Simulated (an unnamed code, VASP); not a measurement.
# Cross-check of CsLiMoO4 between VASP and the unnamed code, part 3 of 3

Wanted: the spread between two codes on one cell, functional and k mesh. The cell is taken from a series of runs on this material, whose earlier steps may have relaxed, scaled, displaced or heated it; both programs get it as it stands.

VASP 6.6.1 and the unnamed code.

So far: Set-up; the unnamed code: zone-centre phonons, PBEsol; VASP: zone-centre phonons, PBEsol.

## 3. VASP: zone-centre phonons, PBEsol (continued)

Level of this step: PBEsol, no spin polarisation; plane waves and PAW (Cs_sv, Li_sv, Mo_sv, O) (VASP).

Numbers of over 12 decimals in the logs are rounded to 6 here.

OUTCAR, selected parts (step 3):

```text
ion  position               nearest neighbor table
   1  0.750  0.750  0.750-
   2  0.500  0.500  0.500-   4 1.88   5 1.88   6 1.88   7 1.88
   3  0.250  0.250  0.250-   7 1.76   5 1.76   6 1.76   4 1.76
   4  0.886  0.371  0.371-   3 1.76   2 1.88
   5  0.371  0.371  0.886-   3 1.76   2 1.88
   6  0.371  0.886  0.371-   3 1.76   2 1.88
   7  0.371  0.371  0.371-   3 1.76   2 1.88

  LATTYP: Found a face centered cubic cell.
 ALAT       =     8.4047071842

 Subroutine GETGRP returns: Found 24 space group operations
 (whereof 24 operations were pure point group operations)

The static configuration has the point symmetry T_d .

 Found      8 irreducible k-points:

   k-points           NKPTS =      8   k-points in BZ     NKDIM =      8   number of bands    NBANDS=     32

   dimension x,y,z NGX =    54 NGY =   54 NGZ =   54
   dimension x,y,z NGXF=   108 NGYF=  108 NGZF=  108

   ENCUT  =  750.0 eV  55.12 Ry    7.42 a.u.  13.27 13.27 13.27*2*pi/ulx,y,z

   NELECT =      50.0000    total number of electrons

 k-points in reciprocal lattice and weights: Automatic mesh
   0.00000000  0.00000000  0.00000000       0.016
   0.25000000  0.00000000  0.00000000       0.125
   0.50000000  0.00000000  0.00000000       0.062
   0.25000000  0.25000000  0.00000000       0.094
   0.50000000  0.25000000  0.00000000       0.375
  -0.25000000  0.25000000  0.00000000       0.188
   0.50000000  0.50000000  0.00000000       0.047
  -0.25000000  0.50000000  0.25000000       0.094

 average (electrostatic) potential at core
       1 -49.6234       2 -61.0850       3 -81.6074       4 -74.0232       5 -74.0232
       6 -74.0232       7 -74.0232

  Total        0.1561194      0.1561194      0.1561194     -0.0000000     -0.0000000      0.0000000
  in kB        1.6852315      1.6852315      1.6852315     -0.0000000     -0.0000000      0.0000000
  external PRESSURE =       1.6852315 kB  Pullay stress =       0.0000000 kB

  energy-cutoff  :      750.00
  volume of cell :      148.43
      direct lattice vectors                 reciprocal lattice vectors
     0.000000000  4.202353592  4.202353592    -0.118980945  0.118980945  0.118980945
     4.202353592  0.000000000  4.202353592     0.118980945 -0.118980945  0.118980945
     4.202353592  4.202353592  0.000000000     0.118980945  0.118980945 -0.118980945

 POSITION                                       TOTAL-FORCE (eV/Angst)
 -----------------------------------------------------------------------------------
      6.30353      6.30353      6.30353        -0.000000     -0.000000     -0.000000
      4.20235      4.20235      4.20235        -0.000000     -0.000000     -0.000000
      2.10118      2.10118      2.10118        -0.000000     -0.000000     -0.000000
      3.11971      5.28500      5.28500         0.043034     -0.043034     -0.043034
      5.28500      5.28500      3.11971        -0.043034     -0.043034      0.043034
      5.28500      3.11971      5.28500        -0.043034      0.043034     -0.043034
      3.11971      3.11971      3.11971         0.043034      0.043034      0.043034
 -----------------------------------------------------------------------------------
    total drift:                                0.000001      0.000001      0.000001

 Eigenvectors and eigenvalues of the dynamical matrix
 ----------------------------------------------------

   1 f  =   28.413359 THz   178.526401 2PiTHz  947.767644 cm-1   117.508159 meV
             X         Y         Z           dx          dy          dz
      6.303530  6.303530  6.303530     0.000000    0.000000   -0.000000
      4.202354  4.202354  4.202354     0.000000    0.000000    0.000000
      2.101177  2.101177  2.101177     0.000000    0.000000    0.000000
      3.119707  5.285000  5.285000    -0.288675    0.288675    0.288675
      5.285000  5.285000  3.119707     0.288675    0.288675   -0.288675
      5.285000  3.119707  5.285000     0.288675   -0.288675    0.288675
      3.119707  3.119707  3.119707    -0.288675   -0.288675   -0.288675

   2 f  =   25.973021 THz   163.193307 2PiTHz  866.366741 cm-1   107.415738 meV
             X         Y         Z           dx          dy          dz
      6.303530  6.303530  6.303530    -0.001224    0.001785   -0.000764
      4.202354  4.202354  4.202354     0.036020   -0.052526    0.022479
      2.101177  2.101177  2.101177     0.228790   -0.333627    0.142781
      3.119707  5.285000  5.285000    -0.257938    0.262319    0.242411
      5.285000  5.285000  3.119707     0.137001    0.160504   -0.152529
      5.285000  3.119707  5.285000    -0.426959    0.431340   -0.423365
      3.119707  3.119707  3.119707    -0.032019   -0.008517   -0.028425

   3 f  =   25.973021 THz   163.193307 2PiTHz  866.366741 cm-1   107.415738 meV
             X         Y         Z           dx          dy          dz
      6.303530  6.303530  6.303530    -0.001511   -0.000309    0.001700
      4.202354  4.202354  4.202354     0.044465    0.009086   -0.050020
      2.101177  2.101177  2.101177     0.282431    0.057712   -0.317711
      3.119707  5.285000  5.285000    -0.332861    0.318646    0.334335
      5.285000  5.285000  3.119707    -0.401178   -0.391787    0.402653
      5.285000  3.119707  5.285000     0.043238   -0.057453    0.068318
      3.119707  3.119707  3.119707    -0.025079   -0.015689    0.000000

   4 f  =   25.973021 THz   163.193307 2PiTHz  866.366741 cm-1   107.415738 meV
             X         Y         Z           dx          dy          dz
      6.303530  6.303530  6.303530    -0.001219   -0.001410   -0.001340
      4.202354  4.202354  4.202354     0.035876    0.041476    0.039426
      2.101177  2.101177  2.101177     0.227873    0.263440    0.250423
      3.119707  5.285000  5.285000     0.159751   -0.180282   -0.179738
      5.285000  5.285000  3.119707    -0.152103   -0.153589    0.132115
      5.285000  3.119707  5.285000    -0.136693    0.116162   -0.137635
      3.119707  3.119707  3.119707    -0.448547   -0.450033   -0.449489

   5 f  =   14.739279 THz    92.609619 2PiTHz  491.649416 cm-1    60.956731 meV
             X         Y         Z           dx          dy          dz
      6.303530  6.303530  6.303530     0.000657    0.010159    0.001136
      4.202354  4.202354  4.202354    -0.062560   -0.967739   -0.108186
      2.101177  2.101177  2.101177     0.013826    0.213873    0.023909
      3.119707  5.285000  5.285000    -0.003498    0.016763    0.005697
      5.285000  5.285000  3.119707     0.004722    0.016375   -0.002523
      5.285000  3.119707  5.285000    -0.002579    0.015844   -0.001992
      3.119707  3.119707  3.119707     0.005641    0.017294    0.006228

   6 f  =   14.739279 THz    92.609619 2PiTHz  491.649416 cm-1    60.956731 meV
             X         Y         Z           dx          dy          dz
      6.303530  6.303530  6.303530    -0.001944    0.001241   -0.009980
      4.202354  4.202354  4.202354     0.185221   -0.118256    0.950708
      2.101177  2.101177  2.101177    -0.040934    0.026135   -0.210109
      3.119707  5.285000  5.285000     0.000364   -0.001226   -0.014989
      5.285000  5.285000  3.119707     0.001369    0.005276   -0.015993
      5.285000  3.119707  5.285000    -0.007711    0.006849   -0.017566
      3.119707  3.119707  3.119707    -0.006707   -0.002800   -0.016562

   7 f  =   14.739279 THz    92.609619 2PiTHz  491.649416 cm-1    60.956731 meV
             X         Y         Z           dx          dy          dz
      6.303530  6.303530  6.303530     0.010035   -0.000424   -0.002008
      4.202354  4.202354  4.202354    -0.955990    0.040417    0.191277
      2.101177  2.101177  2.101177     0.211276   -0.008932   -0.042273
      3.119707  5.285000  5.285000     0.017352   -0.005564   -0.007507
      5.285000  5.285000  3.119707     0.017009    0.004180   -0.007163
      5.285000  3.119707  5.285000     0.015727   -0.003940    0.000957
      3.119707  3.119707  3.119707     0.015384    0.002556    0.000613

   8 f  =    9.701229 THz    60.954621 2PiTHz  323.598176 cm-1    40.121042 meV
             X         Y         Z           dx          dy          dz
      6.303530  6.303530  6.303530     0.004775    0.021542    0.023169
      4.202354  4.202354  4.202354    -0.013736   -0.061969   -0.066649
      2.101177  2.101177  2.101177    -0.069239   -0.312373   -0.335967
      3.119707  5.285000  5.285000     0.383746    0.040680    0.066921
      5.285000  5.285000  3.119707     0.052830    0.323241    0.397837
      5.285000  3.119707  5.285000     0.027835    0.396590    0.324487
      3.119707  3.119707  3.119707    -0.303081   -0.032670   -0.006429

   9 f  =    9.701229 THz    60.954621 2PiTHz  323.598176 cm-1    40.121042 meV
             X         Y         Z           dx          dy          dz
      6.303530  6.303530  6.303530    -0.017747   -0.017573    0.019997
      4.202354  4.202354  4.202354     0.051053    0.050552   -0.057524
      2.101177  2.101177  2.101177     0.257349    0.254825   -0.289967
      3.119707  5.285000  5.285000    -0.131294   -0.438340    0.167572
      5.285000  5.285000  3.119707     0.138658    0.141464   -0.102380
      5.285000  3.119707  5.285000    -0.438474   -0.131161    0.170245
      3.119707  3.119707  3.119707    -0.168522   -0.165715    0.440197

  10 f  =    9.701229 THz    60.954621 2PiTHz  323.598176 cm-1    40.121042 meV
             X         Y         Z           dx          dy          dz
      6.303530  6.303530  6.303530     0.026190   -0.015836    0.009327
      4.202354  4.202354  4.202354    -0.075338    0.045555   -0.026829
      2.101177  2.101177  2.101177    -0.379766    0.229634   -0.135242
      3.119707  5.285000  5.285000     0.171219   -0.004244    0.401568
      5.285000  5.285000  3.119707     0.414485   -0.263284    0.158302
      5.285000  3.119707  5.285000     0.027949    0.139026   -0.244008
      3.119707  3.119707  3.119707     0.271215   -0.406554   -0.000742

  11 f  =    8.821498 THz    55.427107 2PiTHz  294.253502 cm-1    36.482768 meV
             X         Y         Z           dx          dy          dz
      6.303530  6.303530  6.303530    -0.000000   -0.000000    0.000000
      4.202354  4.202354  4.202354     0.000000    0.000000   -0.000000
      2.101177  2.101177  2.101177     0.000000    0.000000   -0.000000
      3.119707  5.285000  5.285000    -0.204124    0.204124   -0.408248
      5.285000  5.285000  3.119707     0.204124    0.204124    0.408248
      5.285000  3.119707  5.285000     0.204124   -0.204124   -0.408248
      3.119707  3.119707  3.119707    -0.204124   -0.204124    0.408248

  12 f  =    8.821498 THz    55.427107 2PiTHz  294.253502 cm-1    36.482768 meV
             X         Y         Z           dx          dy          dz
      6.303530  6.303530  6.303530     0.000000   -0.000000   -0.000000
      4.202354  4.202354  4.202354    -0.000000    0.000000    0.000000
      2.101177  2.101177  2.101177    -0.000000    0.000000    0.000000
      3.119707  5.285000  5.285000     0.353553    0.353553   -0.000000
    [... 91 further lines ...]
      5.285000  3.119707  5.285000     0.247968    0.274182    0.026214
      3.119707  3.119707  3.119707    -0.224863   -0.274182    0.499045

 ELASTIC MODULI CONTR FROM IONIC RELAXATION (kBar)
 Direction    XX          YY          ZZ          XY          YZ          ZX
 --------------------------------------------------------------------------------
 XX        -647.4841   -390.2682   -390.2682     -0.0000     -0.0000      0.0000
 YY        -390.2682   -647.4841   -390.2682     -0.0000     -0.0000      0.0000
 ZZ        -390.2682   -390.2682   -647.4841     -0.0000     -0.0000      0.0000
 XY          -0.0000     -0.0000     -0.0000   -375.9650      0.0000      0.0000
 YZ          -0.0000     -0.0000     -0.0000      0.0000   -375.9650     -0.0000
 ZX          -0.0000      0.0000      0.0000      0.0000     -0.0000   -375.9650
 --------------------------------------------------------------------------------
```

This run has no spin polarisation, so a moment on Mo, if there is one, isn't seen.

## 4. Differences

Known differences besides the potentials themselves: fixed occupations in the unnamed code, narrow Gaussian smearing in VASP; the cutoff is 420 eV in the unnamed code and 750 eV in VASP; the unnamed code makes its cores anew for this functional, VASP keeps those of its PBE data sets. Total energies have different zeros and are not compared.

Compared:

| quantity | unnamed code | VASP | difference |
| --- | --- | --- | --- |
| optical mode 1 to 3 (imaginary, printed as negative) (cm⁻¹) | -79.7 | -84.8 | +5.1 |
| optical mode 4 to 6 (cm⁻¹) | 33.9 | 34.7 | -0.8 |
| optical mode 7 to 8 (cm⁻¹) | 295.2 | 294.3 | +0.33 % |
| optical mode 9 to 11 (cm⁻¹) | 323.7 | 323.6 | +0.03 % |
| optical mode 12 to 14 (cm⁻¹) | 469.8 | 491.6 | -4.44 % |
| optical mode 15 to 17 (cm⁻¹) | 860.2 | 866.4 | -0.71 % |
| optical mode 18 (cm⁻¹) | 946.9 | 947.8 | -0.09 % |

Modes are paired by rising frequency, not by their patterns, so a pair may set unlike modes beside each other; they are those without the splitting of longitudinal modes.

## 5. Results

```yaml
r_m_s_difference_of_the_optical_zone_centre_modes_each_program_s_sorted_by_frequency_zone_centre_phonons_pbesol: 9.5 cm⁻¹
difference_in_optical_mode_12_to_14_zone_centre_phonons_pbesol: -4.4 %
```

What this shows: The r.m.s. difference of the optical zone-centre modes, each program's sorted by frequency is 9.5 cm⁻¹ (zone-centre phonons, PBEsol). Among the rows given in per cent, the largest difference of the zone-centre phonons, PBEsol pair is in optical mode 12 to 14, -4.4 %. What causes the difference of the zone-centre phonons, PBEsol pair stays open here. How closely two codes agree says nothing of how well the functional describes the real material.

What the underlying runs cost (PBEsol, CsLiMoO4, 7 atoms, k-mesh 4×4×4), on shared hosts:

| program | run | cutoff | supercell | hardware | wall time |
| --- | --- | --- | --- | --- | --- |
| VASP | DFPT phonons | 750 eV | – | 2 MPI ranks of Intel Xeon Platinum 8259CL at 2.50GHz (Skylake/Cascade Lake) | not given |
| unnamed code | finite-displacement phonons | 420 eV | 1×1×1 | 4 threads of Intel Xeon at 2.50GHz (Skylake/Cascade Lake) | 32 s |

[Lines on the potential files, build, host, timing and source positions are cut from VASP's logs without a mark.]

[Logs are printed without paths, hosts, clocks, repeated set-up lines and the standing remarks that a program may print on its own settings, such as how far it seeks lower states.]

[Hosts, paths, dates, database ids (printed as entryN), source tags and the programs' standing remarks are cut or masked in the printed files.]

[VASP runs that did not converge can be left out without a line of their own.]
